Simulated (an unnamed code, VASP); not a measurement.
## TePb in two plane-wave programs

Wanted: the spread between two codes on one cell, functional and k mesh. The cell is taken from a series of runs on this material, whose earlier steps may have relaxed, scaled, displaced or heated it; both programs get it as it stands.

Main program and level: unnamed code; plane waves, with VASP 6.6.1 beside it; single point at LDA.

## 1. The starting structure

Symmetry: Fm-3m, No. 225, cubic system. Conventional cell: a = 6.462 Å, b = 6.462 Å, c = 6.462 Å, α = 90.00°, β = 90.00°, γ = 90.00°. Nearest to Pb lie 6 Te at 3.23 Å. Nearest to Te lie 6 Pb at 3.23 Å. Farther neighbours and most contacts between anions are not listed.

Structure file:

```cif
data_structure
_symmetry_space_group_name_H-M 'P 1'
_symmetry_Int_Tables_number 1
_cell_length_a 4.5693
_cell_length_b 4.5693
_cell_length_c 6.4620
_cell_angle_alpha 90.000
_cell_angle_beta 90.000
_cell_angle_gamma 90.000
_cell_volume 134.92
loop_
_atom_site_label
_atom_site_type_symbol
_atom_site_fract_x
_atom_site_fract_y
_atom_site_fract_z
_atom_site_occupancy
Pb1 Pb 0.00000 0.00000 0.00000 1
Pb2 Pb 0.50000 0.50000 0.50000 1
Te3 Te 0.50000 0.50000 0.00000 1
Te4 Te 0.00000 0.00000 0.50000 1
```

## 2. VASP: single point, LDA

A single point gives forces, pressure and levels at one fixed geometry, so differences don't come from the geometry; what else differs is listed under the comparison.

Lines of VASP's logs that name or quote its potential files are left out.

INCAR reads:

```
SYSTEM = TePb
PREC = Accurate
ENCUT = 400
EDIFF = 1E-06
NELM = 100
ISMEAR = -1
SIGMA = 0.02
LREAL = .FALSE.
ALGO = Normal
GGA = CA
NBANDS = 26
LORBIT = 11
LWAVE = .FALSE.
LCHARG = .FALSE.
KPAR = 4
ISIF = 2
```

POSCAR reads:

```
TePb
1.0
    4.5693240200      0.0000000000      0.0000000000
    0.0000000000      4.5693240200      0.0000000000
    0.0000000000      0.0000000000      6.4620000000
Pb Te
2 2
Direct
    0.0000000000      0.0000000000      0.0000000000
    0.5000000000      0.5000000000      0.5000000000
    0.5000000000      0.5000000000      0.0000000000
    0.0000000000      0.0000000000      0.5000000000
```

KPOINTS reads:

```
Automatic mesh
0
Gamma
8 8 6
0 0 0
```

The projector-augmented-wave data sets are Pb_d and Te (LDA family, release 64).

The run is started by

```console
mpirun -np 4 vasp_std
```

Numbers of over 12 decimals in the logs are rounded to 6 here.

The program printed:

```text
[banner, memory and clock lines left out]
running    4 mpi-ranks, on    1 nodes
 distrk:  each k-point on    1 cores,    4 groups
 distr:  one band on    1 cores,    1 groups

 POSCAR found type information on POSCAR PbTe
 POSCAR found :  2 types and       4 ions
 LDA part: xc-table for (Slater(with rela. corr.)+CA(PZ))
 , standard interpolation
 POSCAR, INCAR and KPOINTS ok, starting setup
 FFT: planning ... GRIDC
 FFT: planning ... GRID_SOFT
 FFT: planning ... GRID
 WAVECAR not read
 entering main loop
       N       E                     dE             d eps       ncg     rms          rms(c)
DAV:   1     0.349924038621E+03    0.34992E+03   -0.15484E+04  3120   0.125E+03
DAV:   2     0.162923755966E+02   -0.33363E+03   -0.32745E+03  3244   0.361E+02
DAV:   3    -0.164531545505E+02   -0.32746E+02   -0.32240E+02  4024   0.133E+02
DAV:   4    -0.177354224988E+02   -0.12823E+01   -0.12795E+01  3944   0.304E+01
DAV:   5    -0.177828889674E+02   -0.47466E-01   -0.47461E-01  4312   0.523E+00    0.472E+00
DAV:   6    -0.175405628802E+02    0.24233E+00   -0.56424E-01  3918   0.478E+00    0.307E+00
DAV:   7    -0.175274232891E+02    0.13140E-01   -0.19177E-01  4380   0.189E+00    0.109E+00
DAV:   8    -0.175249483069E+02    0.24750E-02   -0.23029E-02  3704   0.114E+00    0.365E-01
DAV:   9    -0.175250091387E+02   -0.60832E-04   -0.16776E-03  3844   0.274E-01    0.625E-02
DAV:  10    -0.175249656493E+02    0.43489E-04   -0.18557E-04  4244   0.945E-02    0.375E-02
DAV:  11    -0.175249701955E+02   -0.45462E-05   -0.13613E-04  4050   0.691E-02    0.345E-02
DAV:  12    -0.175249668082E+02    0.33873E-05   -0.17363E-05  3136   0.230E-02    0.176E-02
DAV:  13    -0.175249668511E+02   -0.42859E-07   -0.12620E-06  2094   0.612E-03
   1 F= -.17524967E+02 E0= -.17524967E+02  d E =-.175859E-08
```

Parts of OUTCAR (step 2):

```text
ion  position               nearest neighbor table
   1  0.000  0.000  0.000-   3 3.23   3 3.23   3 3.23   3 3.23   4 3.23   4 3.23
   2  0.500  0.500  0.500-   4 3.23   4 3.23   4 3.23   4 3.23   3 3.23   3 3.23
   3  0.500  0.500  0.000-   1 3.23   1 3.23   1 3.23   1 3.23   2 3.23   2 3.23
   4  0.000  0.000  0.500-   2 3.23   2 3.23   2 3.23   2 3.23   1 3.23   1 3.23

  LATTYP: Found a simple tetragonal cell.
 ALAT       =     4.5693240200
 C/A-ratio  =     1.4142135624

 Subroutine GETGRP returns: Found 16 space group operations
 (whereof 16 operations were pure point group operations)

The static configuration has the point symmetry D_4h.

 Found     60 irreducible k-points:

   k-points           NKPTS =     60   k-points in BZ     NKDIM =     60   number of bands    NBANDS=     26

   dimension x,y,z NGX =    30 NGY =   30 NGZ =   42
   dimension x,y,z NGXF=    60 NGYF=   60 NGZF=   84

   ENCUT  =  400.0 eV  29.40 Ry    5.42 a.u.   7.45  7.45 10.54*2*pi/ulx,y,z

   NELECT =      40.0000    total number of electrons

 k-points in reciprocal lattice and weights: Automatic mesh
   0.00000000  0.00000000  0.00000000       0.003
   0.12500000  0.00000000  0.00000000       0.010
   0.25000000  0.00000000  0.00000000       0.010
   0.37500000  0.00000000  0.00000000       0.010
   0.50000000  0.00000000  0.00000000       0.005
   0.12500000  0.12500000  0.00000000       0.010
   0.25000000  0.12500000  0.00000000       0.021
   0.37500000  0.12500000  0.00000000       0.021
   0.50000000  0.12500000  0.00000000       0.010
[...]
0.50000000  0.37500000  0.50000000       0.010
   0.50000000  0.50000000  0.50000000       0.003

 average (electrostatic) potential at core
       1 -91.7488       2 -91.7488       3 -89.1622       4 -89.1622

 E-fermi :   5.7301

 k-point     1 :       0.0000    0.0000    0.0000
  band No.  band energies     occupation
    ...
     16       2.6061      2.00000
     17       2.6061      2.00000
     18       4.0701      2.00000
     19       4.0701      2.00000
     20       4.0704      2.00000
     21       8.6654      0.00000
     22       9.4029      0.00000
     23       9.4029      0.00000
     24       9.4030      0.00000
     25      10.8007      0.00000
    ...

 k-point     2 :       0.1250    0.0000    0.0000
  band No.  band energies     occupation
    ...
     16       2.7350      2.00000
     17       2.8093      2.00000
     18       3.9275      2.00000
     19       4.1795      2.00000
     20       4.3167      2.00000
     21       8.6848      0.00000
     22       8.8110      0.00000
     23       8.9725      0.00000
     24       9.3902      0.00000
     25      10.2521      0.00000
    ...

 k-point     3 :       0.2500    0.0000    0.0000
  band No.  band energies     occupation
    ...
     16       3.1105      2.00000
     17       3.3154      2.00000
     18       3.5231      2.00000
     19       4.4616      2.00000
     20       4.8690      2.00000
     21       7.4869      0.00000
     22       7.7453      0.00000
     23       8.9276      0.00000
     24       9.1365      0.00000
     25       9.4002      0.00000
    ...

  Total       -1.3946612     -1.3946612     -1.4224148      0.0000000     -0.0000000     -0.0000000
  in kB      -16.5618344    -16.5618344    -16.8914124      0.0000000     -0.0000000     -0.0000000
  external PRESSURE =     -16.6716937 kB  Pullay stress =       0.0000000 kB

  energy-cutoff  :      400.00
  volume of cell :      134.92
      direct lattice vectors                 reciprocal lattice vectors
     4.569324020  0.000000000  0.000000000     0.218850752  0.000000000  0.000000000
     0.000000000  4.569324020  0.000000000     0.000000000  0.218850752  0.000000000
     0.000000000  0.000000000  6.462000000     0.000000000  0.000000000  0.154750851

 POSITION                                       TOTAL-FORCE (eV/Angst)
 -----------------------------------------------------------------------------------
      0.00000      0.00000      0.00000         0.000000      0.000000     -0.000000
      2.28466      2.28466      3.23100        -0.000000     -0.000000      0.000000
      2.28466      2.28466      0.00000         0.000000      0.000000     -0.000000
      0.00000      0.00000      3.23100         0.000000      0.000000     -0.000000
 -----------------------------------------------------------------------------------
    total drift:                                0.000000      0.000000      0.000000

  FREE ENERGIE OF THE ION-ELECTRON SYSTEM (eV)
  ---------------------------------------------------
  free  energy   TOTEN  =       -17.5249668511 eV

  energy  without entropy=      -17.5249668493  energy(sigma->0) =      -17.52496685

 total charge
# of ion       s       p       d       tot
------------------------------------------
    1        1.456   0.596   9.828  11.880
    2        1.456   0.596   9.828  11.880
    3        1.382   1.995   0.019   3.396
    4        1.382   1.995   0.019   3.396
--------------------------------------------------
tot          5.677   5.181  19.694  30.552

[... 3 further parts left out ...]
```

The run ends at a pressure of -1.67 GPa.

## 3. The unnamed code: single point, LDA

The unnamed code runs on its default PAW (the set named soft_2) files.

The same cell, functional (in two slightly different forms), mesh and smearing now go to the unnamed code, which takes its cutoff from its data sets.

input.yaml reads:

```yaml
crystal:
  lattice:
    - [4.56932402, 0.0, 0.0]
    - [0.0, 4.56932402, 0.0]
    - [0.0, 0.0, 6.462]
  atoms:
    - { symbol: Pb, position: [0.0, 0.0, 0.0] }
    - { symbol: Te, position: [0.5, 0.5, 0.0] }
    - { symbol: Pb, position: [0.5, 0.5, 0.5] }
    - { symbol: Te, position: [0.0, 0.0, 0.5] }
kpoints:
  mp_grid: { grid: [8, 8, 6] }
scf:
  occupations: { method: fermi_dirac, width: 0.02 }
  n_extra_bands: 9
hamiltonian:
  xc: lda
  pseudopotentials: { kind: paw }
output:
  forces: true
  stress: true
  write_potential: true
  volumetric_format: []
  dos:
    projected: true
    de: 0.05
    e_range: [-30, 12]
    nscf_kmesh: { grid: [10, 10, 8] }
```

The run is started by

```console
dft run input.yaml --threads 4 --pin off --max-ram 10240MiB --backend cpu --events-out ev --progress --plain --runs-dir out
```

The program printed:

```text
scf.n_extra_bands = 9 over 30 filled bands (N_el = 60.0): the run solves 39 bands
Engine: dft, x86_64-unknown-linux-gnu
Pseudopotentials: kind: paw
Pseudopotential: Pb, paw, valence charge 14, recommended cutoff 420 eV (normal), Pb.paw
Pseudopotential: Te, paw, valence charge 16, recommended cutoff 420 eV (normal), Te.paw
Functional definition: SPW92
  exchange = slater_x
  correlation = pw_c
Crystal: 4 atoms, lattice volume = 134.918 Å³
Basis set: ecut = 420 eV, 2661 PW (Γ)
Bands: 39, of which v1, the nominal top of the filled ones, is band 30 counted from 1 (29 counted from 0)
Symmetry: 32 space group operations
Space group: Fm-3m (ITA 225), of the structure as read, at distance tolerance 5.1e-5 Å
k-points: 60 of 384
Non-local potential: Pb, projectors of the file, l = 0: 2, l = 1: 2, l = 2: 2, l = 3: 2
Non-local potential: Te, projectors of the file, l = 0: 2, l = 1: 2, l = 2: 2, l = 3: 2
PAW form: soft (Blöchl's): semilocal exchange-correlation on the pseudo side does not see the compensation charge
PAW frozen core: Pb, regenerated for the run's functional, and the local potential with it (the file was generated under x = pbe(κ = 0.804, μ = 0.219515), c = pbe(β = 0.066725))
PAW frozen core: Te, regenerated for the run's functional, and the local potential with it (the file was generated under x = pbe(κ = 0.804, μ = 0.219515), c = pbe(β = 0.066725))
PAW one-centre angular grid: Pb, 590 points (default); XC on 64 Gauss nodes
PAW one-centre angular grid: Te, 590 points (default); XC on 64 Gauss nodes
Initial density: superposition of atomic densities (neutral atoms: chi_scale 0, normalization atom), corrected by the library's trained network
Initial wavefunctions: pseudopotential atomic-orbital guess
Functional: x = slater, c = lda
SCF iter   1: F=—  HF=-36860.518438 eV  |F-HF|=—  |Δ(HF+E_count)|=         —  Δρ=4.25e-3  dr2=1.41e-2  ethr=1.77e-3  ⟨swp⟩=8.8  Hψ=11306  notcnv=0  defer=3
preconditioner: auto → Resta (q_TF=auto, 2.384 Å⁻¹)  ε∞=2.8  [insulator: Δε(μ)=0.638 eV  Ē_g=15.034 eV  σ=0.020 eV  W_gap=1.00  n_scr=36 (ndim 8)  ℏωp=20.2 eV  f_vac=0.014  D(μ)=0.00/eV (n_scr^D=0)  ε∞_Penn≈2.8]
SCF iter   2: F=—  HF=-36860.510605 eV  |F-HF|=—  |Δ(HF+E_count)|=   7.83e-3  Δρ=2.13e-3  dr2=3.16e-3  ethr=2.35e-5  ⟨swp⟩=2.6  Hψ=4585  notcnv=0  defer=147
SCF iter   3: F=—  HF=-36860.509815 eV  |F-HF|=—  |Δ(HF+E_count)|=   7.90e-4  Δρ=3.09e-4  dr2=1.36e-4  ethr=5.27e-6  ⟨swp⟩=3.0  Hψ=4535  notcnv=0  defer=147
SCF iter   4: F=—  HF=-36860.509782 eV  |F-HF|=—  |Δ(HF+E_count)|=   3.25e-5  Δρ=1.09e-4  dr2=1.01e-5  ethr=2.27e-7  ⟨swp⟩=2.0  Hψ=3393  notcnv=0  defer=147
SCF iter   5: F=—  HF=-36860.509773 eV  |F-HF|=—  |Δ(HF+E_count)|=   9.05e-6  Δρ=4.04e-5  dr2=1.39e-6  ethr=1.69e-8  ⟨swp⟩=2.1  Hψ=3046  notcnv=0  defer=147
SCF iter   6: F=-36860.509773 eV  HF=-36860.509773 eV  |F-HF|=5.93e-9  |Δ(HF+E_count)|=   1.29e-8  Δρ=8.23e-6  dr2=5.47e-8  ethr=1.67e-10  ⟨swp⟩=14.2  Hψ=17895  notcnv=0
SCF 1 converged in 6 iterations: F = -36860.509773 eV  dr2 = 5.47e-8
  greatest PAW one-centre occupation: 0.999 electrons in one spin orbital (limit 2), on the Te atom at site 3 (counted from 0), in its partial waves of l = 2
NSCF: frozen V_eff on 105 k-points
SCF converged after 6 iterations
Free energy (F): -36860.509773 eV
Harris-Foulkes:  -36860.509773 eV  (|F-HF|=5.93e-9)
Internal energy: -36860.509773 eV  (E = F + TS)
E sigma→0 (E₀):  -36860.509773 eV
Fermi energy:    8.666357 eV
--- Per-component energies (eV) ---
  E_band       = -650.139657
  E_kinetic    = 939.797721
  E_local      = -4793.005466  (includes V_loc(G=0)·N_el)
  E_nonlocal   = 98.743606
  E_hartree    = 2507.825569
  E_xc         = -686.700931
  E_vxc        = -477.504467  (∫ρ·V_xc dr)
  E_paw        = -29222.533515  (= ΣΔE_a)
  E_vpaw       = -1433.826032  (= ΣTr[D̂ρ^β])
  E_aug_tail   = -0.000324  (compensation charges beyond the density's cutoff)
  E_ewald      = -5705.838329
  E_core_change = 1.201895  (= ΣΔE_core)
  E_smearing   = -0.000000  (= −TS)
  E_closure    = 0.000000  (closes the sum)
  Σ components = -36860.509773   (vs F -36860.509773, Δ=0.00e0)
--- Forces (eV/Å), atoms counted from 1 ---
  atom   1  Pb     0.00000000    -0.00000000     0.00000000
  atom   2  Te     0.00000000     0.00000000     0.00000000
  atom   3  Pb     0.00000000     0.00000000     0.00000000
  atom   4  Te     0.00000000     0.00000000    -0.00000000
  max |Σ_I F_I| component: 6.99e-29 eV/Å
--- Stress (GPa, compression-positive) ---
       -1.698146       0.000000       0.000000
       -0.000000      -1.698146       0.000000
        0.000000       0.000000      -1.728902
  P = ⅓ Tr σ = -1.7084 GPa (-17.084 kbar)
--- Band table (eV; the first three rows and the last of 60) ---
  k-point 0: bands = [... 26 lower, 5.5640, 7.0243, 7.0243, 7.0246, 11.6465, 12.3505, 12.3505, 12.3506, ... 5 higher]
  k-point 1: bands = [... 26 lower, 5.6441, 6.9019, 6.9019, 7.4400, 11.2961, 11.7325, 12.3577, 12.3577, ... 5 higher]
  k-point 2: bands = [... 26 lower, 5.8727, 6.5912, 6.5912, 8.0261, 10.0265, 11.9902, 12.4821, 12.4821, ... 5 higher]
  k-point 59: bands = [... 26 lower, 4.5733, 4.5733, 8.0147, 8.0147, 9.9493, 9.9493, 13.5445, 13.5445, ... 5 higher]
```

The job ended after 8.8 s (4 threads of Intel Xeon Platinum 8259CL at 2.50GHz (Skylake/Cascade Lake), shared host; peak memory 0.61 GiB).

## 4. Side by side

Known differences besides the potentials themselves: the two LDA forms differ slightly; the data sets hold 60 valence electrons in the unnamed code (default PAW (the set named soft_2) files) and 40 in VASP; the cutoff is 420 eV in the unnamed code and 400 eV in VASP; VASP's log shows a relativistic correction to its local exchange, the unnamed code's none. Total energies have different zeros and are not compared.

Both answers:

```tsv
quantity	unnamed code	VASP	difference
pressure (GPa)	-1.71	-1.67	-0.04
gap on the k mesh (eV)	0.651	0.636	+0.015
```

A gap on the mesh is an upper bound, since the band edges may lie between its points; neither run holds spin-orbit coupling, which can move the band edges of a compound of Pb.

## 5. Results

```json
{
  "difference in gap on the k mesh (single point, LDA)": "0.015 eV"
}
```

What this shows: The difference in gap on the k mesh is 0.015 eV (single point, LDA), within the 0.08 eV picked in this series as the mark of a large difference. Such differences can come from data sets, numerical settings and the points named under the comparisons, not from the functional's error against experiment.

[Lines on the potential files, build, host, timing and source positions are cut from VASP's logs without a mark.]

[Logs are printed without paths, hosts, clocks, repeated set-up lines and the standing remarks that a program may print on its own settings, such as how far it seeks lower states.]

[Hosts, paths, dates, database ids (printed as entryN), source tags and the programs' standing remarks are cut or masked in the printed files.]
